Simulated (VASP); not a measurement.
An input for VASP 6.6.1 (TaRu):

File INCAR:

```
SYSTEM = TaRu
PREC = Accurate ; ENCUT = 500
EDIFF = 1E-6 ; ISMEAR = 0
SIGMA = 0.15 ; LREAL = .FALSE.
LASPH = .TRUE. ; NELM = 120
ALGO = Normal ; ISIF = 2
LWAVE = .FALSE. ; LCHARG = .TRUE.
GGA = PS ; LELF = .TRUE.
LVHAR = .TRUE. ; NBANDS = 20
GGA_COMPAT = .FALSE.
```

File KPOINTS:

```
Automatic mesh
0
G
  12 12 12
  0 0 0
```

The input POSCAR:

```
TaRu
1.0
    3.3873104587     -0.0000309512      0.0000077799
   -0.0000309512      3.0242208226     -0.0000127974
    0.0000077799     -0.0000127974      3.0242566380
Ta Ru
1 1
Direct
    0.5000023679      0.4999978576      0.5000034360
   -0.0000023679      0.0000021424     -0.0000034360
```

Potentials or basis: VASP PAW PBE potentials, release 64 (Ta_pv, Ru_pv).

Launch:

```console
$ cat potpaw_PBE.64/Ta_pv/POTCAR potpaw_PBE.64/Ru_pv/POTCAR > POTCAR
$ mpirun -np 1 vasp_std > vasp.out
```

**Question.** What does the program do with it?

**Answer.** The run stopped without a result. It printed:

OUTCAR:

```text
SYSTEM = TaRu
   PREC = Accurate
   ENCUT = 500
   EDIFF = 1E-6
   ISMEAR = 0
   LREAL = .FALSE.
   LASPH = .TRUE.
   NELM = 120
   ISIF = 2
   GGA = PS
[... 98 lines left out ...]
|     E        R     R  R     R  O     O  R     R     ###     ###     ###     |
|     EEEEE    RRRRRR   RRRRRR   O     O  RRRRRR       #       #       #      |
|     E        R   R    R   R    O     O  R   R                               |
|     E        R    R   R    R   O     O  R    R      ###     ###     ###     |
|     EEEEEEE  R     R  R     R  OOOOOOO  R     R     ###     ###     ###     |
|                                                                             |
|     IBZKPT: not all point group operations associated with the symmetry     |
|     operators of the crystalline lattice are members of the point group     |
|     of the reciprocal lattice.                                              |
|                                                                             |
|       ---->  I REFUSE TO CONTINUE WITH THIS SICK JOB ... BYE!!! <----       |
|                                                                             |
 -----------------------------------------------------------------------------
```

On the terminal:

```text
POSCAR found type information on POSCAR TaRu
 POSCAR found :  2 types and       2 ions
[... 27 lines left out ...]

1
```

The PBEsol single point behind this (2 atoms in its input) lasted 1.6 s of wall time on one MPI rank of virtual AMD Turin. The host was shared with other jobs.
